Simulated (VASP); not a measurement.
# YTlO2 (R-3m) in VASP: further runs

YTlO2 is run at these levels: PBEsol; tasks: single point, relaxation of cell and atoms.

All numbers are computed with VASP 6.6.1; they aren't measurements. Logs are shortened: lines on timing, memory, paths and dates and some standing lists are left out, and cuts for length are marked.

### 1 The cell of the first run

Symmetry: R-3m, No. 166, trigonal system. The conventional cell has a = 3.455 Å, b = 3.455 Å, c = 19.131 Å, α = 90.00°, β = 90.00°, γ = 120.00°. Within 3.0 Å of Y (site symmetry -3m) lie 6 O at 2.28 Å. Within 3.8 Å of Tl (site symmetry -3m) lie 6 O at 2.88 Å and 6 Tl at 3.45 Å and 6 Y at 3.76 Å. Within 3.0 Å of O (site symmetry 3m) lie 3 Y at 2.28 Å and 3 Tl at 2.88 Å and 3 O at 2.98 Å.

### 2 Single point, PBEsol

INCAR reads:

```
PREC = Accurate ; ENCUT = 520
EDIFF = 1E-7 ; ISMEAR = 0
SIGMA = 0.02 ; LREAL = F
LASPH = T ; NELM = 60
ALGO = Normal ; ISIF = 2
LWAVE = F ; LCHARG = F
GGA = PS ; NBANDS = 26
```

KPOINTS reads:

```
regular mesh
0
Gamma
  9 9 9
```

POSCAR reads:

```
YTlO2
1.0
    1.7272835968      0.9972476496      6.3771466726
   -1.7272835968      0.9972476496      6.3771466726
    0.0000000000     -1.9944952992      6.3771466726
Y Tl O
1 1 2
Direct
    0.5000000000      0.5000000000      0.5000000000
    0.0000000000      0.0000000000      0.0000000000
    0.7755364255      0.7755364255      0.7755364255
    0.2244635745      0.2244635745      0.2244635745
```

Potentials or basis: VASP PAW PBE potentials, release 64 (Y_sv, Tl_d, O).

The run is started by

```sh
cat potpaw_PBE.64/Y_sv/POTCAR potpaw_PBE.64/Tl_d/POTCAR potpaw_PBE.64/O/POTCAR > POTCAR
mpirun -np 1 vasp_std > vasp.out
```

OUTCAR:

```text
PREC = Accurate
   ENCUT = 520
   EDIFF = 1E-7
   ISMEAR = 0
   LREAL = F
   LASPH = T
   NELM = 60
   ISIF = 2
   GGA = PS

 ion  position               nearest neighbor table
   1  0.500  0.500  0.500-   4 2.28   4 2.28   3 2.28   3 2.28   4 2.28   3 2.28   2 3.76   2 3.76
                             2 3.76   2 3.76   2 3.76   2 3.76
   2  0.000  0.000  0.000-   3 2.88   3 2.88   4 2.88   4 2.88   3 2.88   4 2.88   1 3.76   1 3.76
                             1 3.76   1 3.76   1 3.76   1 3.76
   3  0.776  0.776  0.776-   1 2.28   1 2.28   1 2.28   2 2.88   2 2.88   2 2.88
   4  0.224  0.224  0.224-   1 2.28   1 2.28   1 2.28   2 2.88   2 2.88   2 2.88

  LATTYP: Found a trigonal (rhomboedric) cell.
 ALAT       =     6.6817670703
 COS(alpha) =     0.8663482562

  Lattice vectors:

 A1 = (   1.7272835968,   0.9972476496,   6.3771466726)
 A2 = (  -1.7272835968,   0.9972476496,   6.3771466726)
 A3 = (   0.0000000000,  -1.9944952992,   6.3771466726)

Analysis of symmetry for initial positions (statically):
=====================================================================
 Subroutine PRICEL returns:
 Original cell was already a primitive cell.

 Routine SETGRP: Setting up the symmetry group for a
 trigonal (rhombohedral) supercell.

 Subroutine GETGRP returns: Found 12 space group operations
 (whereof 12 operations were pure point group operations)
 out of a pool of 12 trial point group operations.

The static configuration has the point symmetry D_3d.

Analysis of symmetry for dynamics (positions and initial velocities):
=====================================================================
 Subroutine PRICEL returns:
 Original cell was already a primitive cell.

 Routine SETGRP: Setting up the symmetry group for a
 trigonal (rhombohedral) supercell.

 Subroutine GETGRP returns: Found 12 space group operations
 (whereof 12 operations were pure point group operations)
 out of a pool of 12 trial point group operations.

The dynamic configuration has the point symmetry D_3d.

 Subroutine INISYM returns: Found 12 space group operations
 (whereof 12 operations are pure point group operations),
 and found     1 'primitive' translations

----------------------------------------------------------------------------------------

                                     Primitive cell

  volume of cell :      65.9089

  direct lattice vectors                    reciprocal lattice vectors
     1.727283597  0.997247650  6.377146673     0.289471863  0.167126658  0.052269981
    -1.727283597  0.997247650  6.377146673    -0.289471863  0.167126658  0.052269981
     0.000000000 -1.994495299  6.377146673     0.000000000 -0.334253316  0.052269981

  length of vectors
     6.681767070  6.681767070  6.681767070     0.338315577  0.338315577  0.338315577

  position of ions in fractional coordinates (direct lattice)
     0.500000000  0.500000000  0.500000000
     0.000000000  0.000000000  0.000000000
     0.775536426  0.775536426  0.775536426
     0.224463574  0.224463574  0.224463574

  ion indices of the primitive-cell ions
   primitive index   ion index
                 1           1
                 2           2
                 3           3
                 4           4

----------------------------------------------------------------------------------------

 KPOINTS: regular mesh

Automatic generation of k-mesh.
 Grid dimensions read from file:
 generate k-points for:    9    9    9

 Generating k-lattice:

  Cartesian coordinates                     Fractional coordinates (reciprocal lattice)
     0.032163540  0.018569629  0.005807776     0.111111111  0.000000000  0.000000000
    -0.032163540  0.018569629  0.005807776     0.000000000  0.111111111  0.000000000
     0.000000000 -0.037139257  0.005807776     0.000000000  0.000000000  0.111111111

  Length of vectors
     0.037590620  0.037590620  0.037590620

  Shift w.r.t. Gamma in fractional coordinates (k-lattice)
     0.000000000  0.000000000  0.000000000

 Subroutine IBZKPT returns following result:
 ===========================================

 Found     85 irreducible k-points:

 Following reciprocal coordinates:
            Coordinates               Weight
  0.000000  0.000000  0.000000      1.000000
  0.111111 -0.000000  0.000000      6.000000
  0.222222 -0.000000 -0.000000      6.000000
  0.333333  0.000000 -0.000000      6.000000
  0.444444 -0.000000 -0.000000      6.000000
  0.111111  0.111111  0.000000      6.000000
[... 16 lines left out ...]
 -0.333333  0.333333  0.000000      6.000000
  0.444444  0.444444 -0.000000      6.000000
 [... further k-points ...]
   k-points           NKPTS =     85   k-points in BZ     NKDIM =     85   number of bands    NBANDS=     26
   number of dos      NEDOS =    301   number of ions     NIONS =      4
   total plane-waves  NPLWV = 125000
   dimension x,y,z NGX =    50 NGY =   50 NGZ =   50
   dimension x,y,z NGXF=   100 NGYF=  100 NGZF=  100
   ions per type =               1   1   2
   NGX,Y,Z   is equivalent  to a cutoff of  12.44, 12.44, 12.44 a.u.
   NGXF,Y,Z  is equivalent  to a cutoff of  24.88, 24.88, 24.88 a.u.
 SYSTEM =  unknown system
   PREC   = accura    normal or accurate (medium, high low for compatibility)
   ISTART =      0    job   : 0-new  1-cont  2-samecut
   ICHARG =      2    charge: 1-file 2-atom 10-const
   ISPIN  =      1    spin polarized calculation?
   LNONCOLLINEAR =      F non collinear calculations
   LSORBIT =      F    spin-orbit coupling
   LASPH  =      T    aspherical Exc in radial PAW
   ENCUT  =  520.0 eV  38.22 Ry    6.18 a.u.  12.42 12.42 12.42*2*pi/ulx,y,z
   NELM   =     60;   NELMIN=  2; NELMDL= -5     # of ELM steps
   EDIFF  = 0.1E-06   stopping-criterion for ELM
   LREAL  =      F    real-space projection
   EDIFFG = 0.1E-05   stopping-criterion for IOM
   NSW    =      0    number of steps for IOM
   IBRION =     -1    ionic relax: 0-MD 1-quasi-New 2-CG
   NFREE  =      0    steps in history (QN), initial steepest desc. (CG)
   ISIF   =      2    stress and relaxation
   ISYM   =      2    0-nonsym 1-usesym 2-fastsym
   POTIM  = 0.5000    time-step for ionic-motion
   TEBEG  =    0.0;   TEEND  =   0.0 temperature during run
   PSTRESS=    0.0 pullay stress
   NELECT =      36.0000    total number of electrons
   NUPDOWN=      -1.0000    fix difference up-down
   EMIN   =  10.00;   EMAX   =-10.00  energy-range for DOS
   EFERMI =   0.00;   METHOD = LEGACY
   ISMEAR =     0;   SIGMA  =   0.02  broadening in eV -4-tet -1-fermi 0-gaus
   EFERMI_NEDOS =   21; number of points for ismear=-14 and -15
   IALGO  =     38    algorithm
   IMIX   =      4    mixing-type and parameters
     AMIX     =   0.40;   BMIX     =  1.00
     AMIX_MAG =   1.60;   BMIX_MAG =  1.00
  volume/ion in A,a.u.               =      16.48       111.19
  Fermi-wavevector in a.u.,A,eV,Ry     =   1.338220  2.528869 24.365763  1.790833
  Thomas-Fermi vector in A             =   2.466708
   LORBIT       =      0    0 simple, 1 ext, 2 COOP (PROOUT), +10 PAW based schemes
   GGA     = PS    functional components
   LHFCALC =     F    Hartree Fock is set to
   AEXX    =    0.0000 exact exchange contribution
   IVDW    =     0    specifies the selected vdW correction
   LEPSILON=     F    determine dielectric tensor
   LRPA    =     F    only Hartree local field effects (RPA)
 non-spin polarized calculation
 Gauss-broadening in eV      SIGMA  =   0.02
  energy-cutoff  :      520.00
  volume of cell :       65.91
 maximum number of plane-waves:      1803
 NGX is ok and might be reduce to    50
   NGX = 25   NGY = 25   NGZ = 25

 number of electron      35.9999998 magnetization

 Free energy of the ion-electron system (eV)
  ---------------------------------------------------
  ext. energy  EPLUGINS =         0.00000000
  ---------------------------------------------------
  free energy    TOTEN  =       -29.50814999 eV

  energy without entropy =      -29.50814999  energy(sigma->0) =      -29.50814999

 E-fermi :   3.8579     XC(G=0): -10.8568

 val. band max:        3.7725662411   @ k =   0.4444   0.4444   0.4444
 cond. band min:       5.4465028331   @ k =  -0.4444   0.4444   0.0000
 fundamental gap:      1.6739365920
 Fermi energy:         3.8579005482

 k-point     1 :       0.0000    0.0000    0.0000
  band No.  band energies     occupation
      1     -36.2424      2.00000
      2     -16.9178      2.00000
      3     -15.9939      2.00000
      4     -15.9939      2.00000
      5     -12.6938      2.00000
      6     -11.3368      2.00000
[... 18 lines left out ...]
     25      13.2443      0.00000
     26      14.2663      0.00000

 k-point     2 :       0.1111   -0.0000    0.0000
  band No.  band energies     occupation
      1     -36.2314      2.00000
      2     -16.8667      2.00000
      3     -16.2091      2.00000
      4     -16.0172      2.00000
      5     -12.4694      2.00000
      6     -11.4427      2.00000
[... 18 lines left out ...]
     25      13.1742      0.00000
     26      13.5130      0.00000

 k-point     3 :       0.2222   -0.0000   -0.0000
  band No.  band energies     occupation
      1     -36.2034      2.00000
      2     -16.7740      2.00000
      3     -16.6167      2.00000
      4     -16.0754      2.00000
      5     -12.0756      2.00000
      6     -11.6265      2.00000
[... 18 lines left out ...]
     25      12.7685      0.00000
     26      13.6605      0.00000

 k-point     4 :       0.3333    0.0000   -0.0000
  band No.  band energies     occupation
      1     -36.1713      2.00000
      2     -17.1163      2.00000
      3     -16.5205      2.00000
      4     -16.1404      2.00000
      5     -12.1893      2.00000
      6     -11.3745      2.00000
[... 18 lines left out ...]
     25      12.4500      0.00000
     26      13.7284      0.00000
[... 496 lines left out ...]
      1     -36.1410      2.00000
      2     -17.1655      2.00000
      3     -16.6206      2.00000
      4     -16.3501      2.00000
      5     -11.9770      2.00000
      6     -11.3961      2.00000
[... 18 lines left out ...]
     25      13.0325      0.00000
     26      13.6401      0.00000

 k-point    23 :      -0.3333    0.3333    0.0000
  band No.  band energies     occupation
      1     -36.1354      2.00000
      2     -16.9420      2.00000
      3     -16.9417      2.00000
      4     -16.3367      2.00000
      5     -11.6621      2.00000
      6     -11.6618      2.00000
[... 18 lines left out ...]
     25      13.1610      0.00000
     26      13.1700      0.00000

 k-point    24 :       0.4444    0.4444   -0.0000
  band No.  band energies     occupation
      1     -36.1502      2.00000
      2     -17.3573      2.00000
      3     -16.3910      2.00000
      4     -16.1821      2.00000
      5     -12.4147      2.00000
      6     -11.0954      2.00000
[... 18 lines left out ...]
     25      12.8330      0.00000
     26      13.8327      0.00000

 [... further k-points ...]

------------------------ aborting loop because EDIFF is reached ----------------------------------------

  FORCE on cell =-STRESS in cart. coord.  units (eV):
  Direction    XX          YY          ZZ          XY          YZ          ZX
  --------------------------------------------------------------------------------------
  -------------------------------------------------------------------------------------
  Total       -0.0263902     -0.0263902     -0.0450159      0.0000000      0.0000000      0.0000000
  in kB       -0.6415181     -0.6415181     -1.0942894      0.0000000      0.0000000      0.0000000
  external PRESSURE =      -0.7924418 kB  Pullay stress =       0.0000000 kB

 VOLUME and BASIS-vectors are now :
 -----------------------------------------------------------------------------
  energy-cutoff  :      520.00
  volume of cell :       65.91
      direct lattice vectors                 reciprocal lattice vectors
     1.727283597  0.997247650  6.377146673     0.289471863  0.167126658  0.052269981
    -1.727283597  0.997247650  6.377146673    -0.289471863  0.167126658  0.052269981
     0.000000000 -1.994495299  6.377146673     0.000000000 -0.334253316  0.052269981

 POSITION                                       TOTAL-FORCE (eV/Angst)
 -----------------------------------------------------------------------------------
      0.00000      0.00000      9.56572         0.000000      0.000000     -0.000000
      0.00000      0.00000      0.00000        -0.000000      0.000000     -0.000000
      0.00000      0.00000     14.83713        -0.000000      0.000000     -0.003201
      0.00000      0.00000      4.29431        -0.000000     -0.000000      0.003201
 -----------------------------------------------------------------------------------
    total drift:                                0.000000      0.000000      0.000000

  FREE ENERGIE OF THE ION-ELECTRON SYSTEM (eV)
  ---------------------------------------------------
  free  energy   TOTEN  =       -29.5081499910 eV

  energy  without entropy=      -29.5081499910  energy(sigma->0) =      -29.50814999
```

Run time: 3.3 min. Hardware: 1 thread of Intel Xeon 6975P-C (Granite Rapids), shared host; peak memory 0.47 GiB.

Results:

* Free energy: -29.5081 eV
* Pressure: -0.1 GPa
* Largest force: 0.003 eV/Å
* Band gap on the k mesh: 1.67 eV (least direct gap 1.91 eV)

Forces on the atoms (eV/Å):
```
Y    0.000  0.000  0.000
Tl   0.000  0.000  0.000
O    0.000  0.000 -0.003
O    0.000  0.000  0.003
```

Caveat: the PAW data sets were made with another functional, which shifts forces and pressure a little; spin-orbit coupling is left out, which moves the levels of the heavy elements.

(Continued in part 2 of 2.)
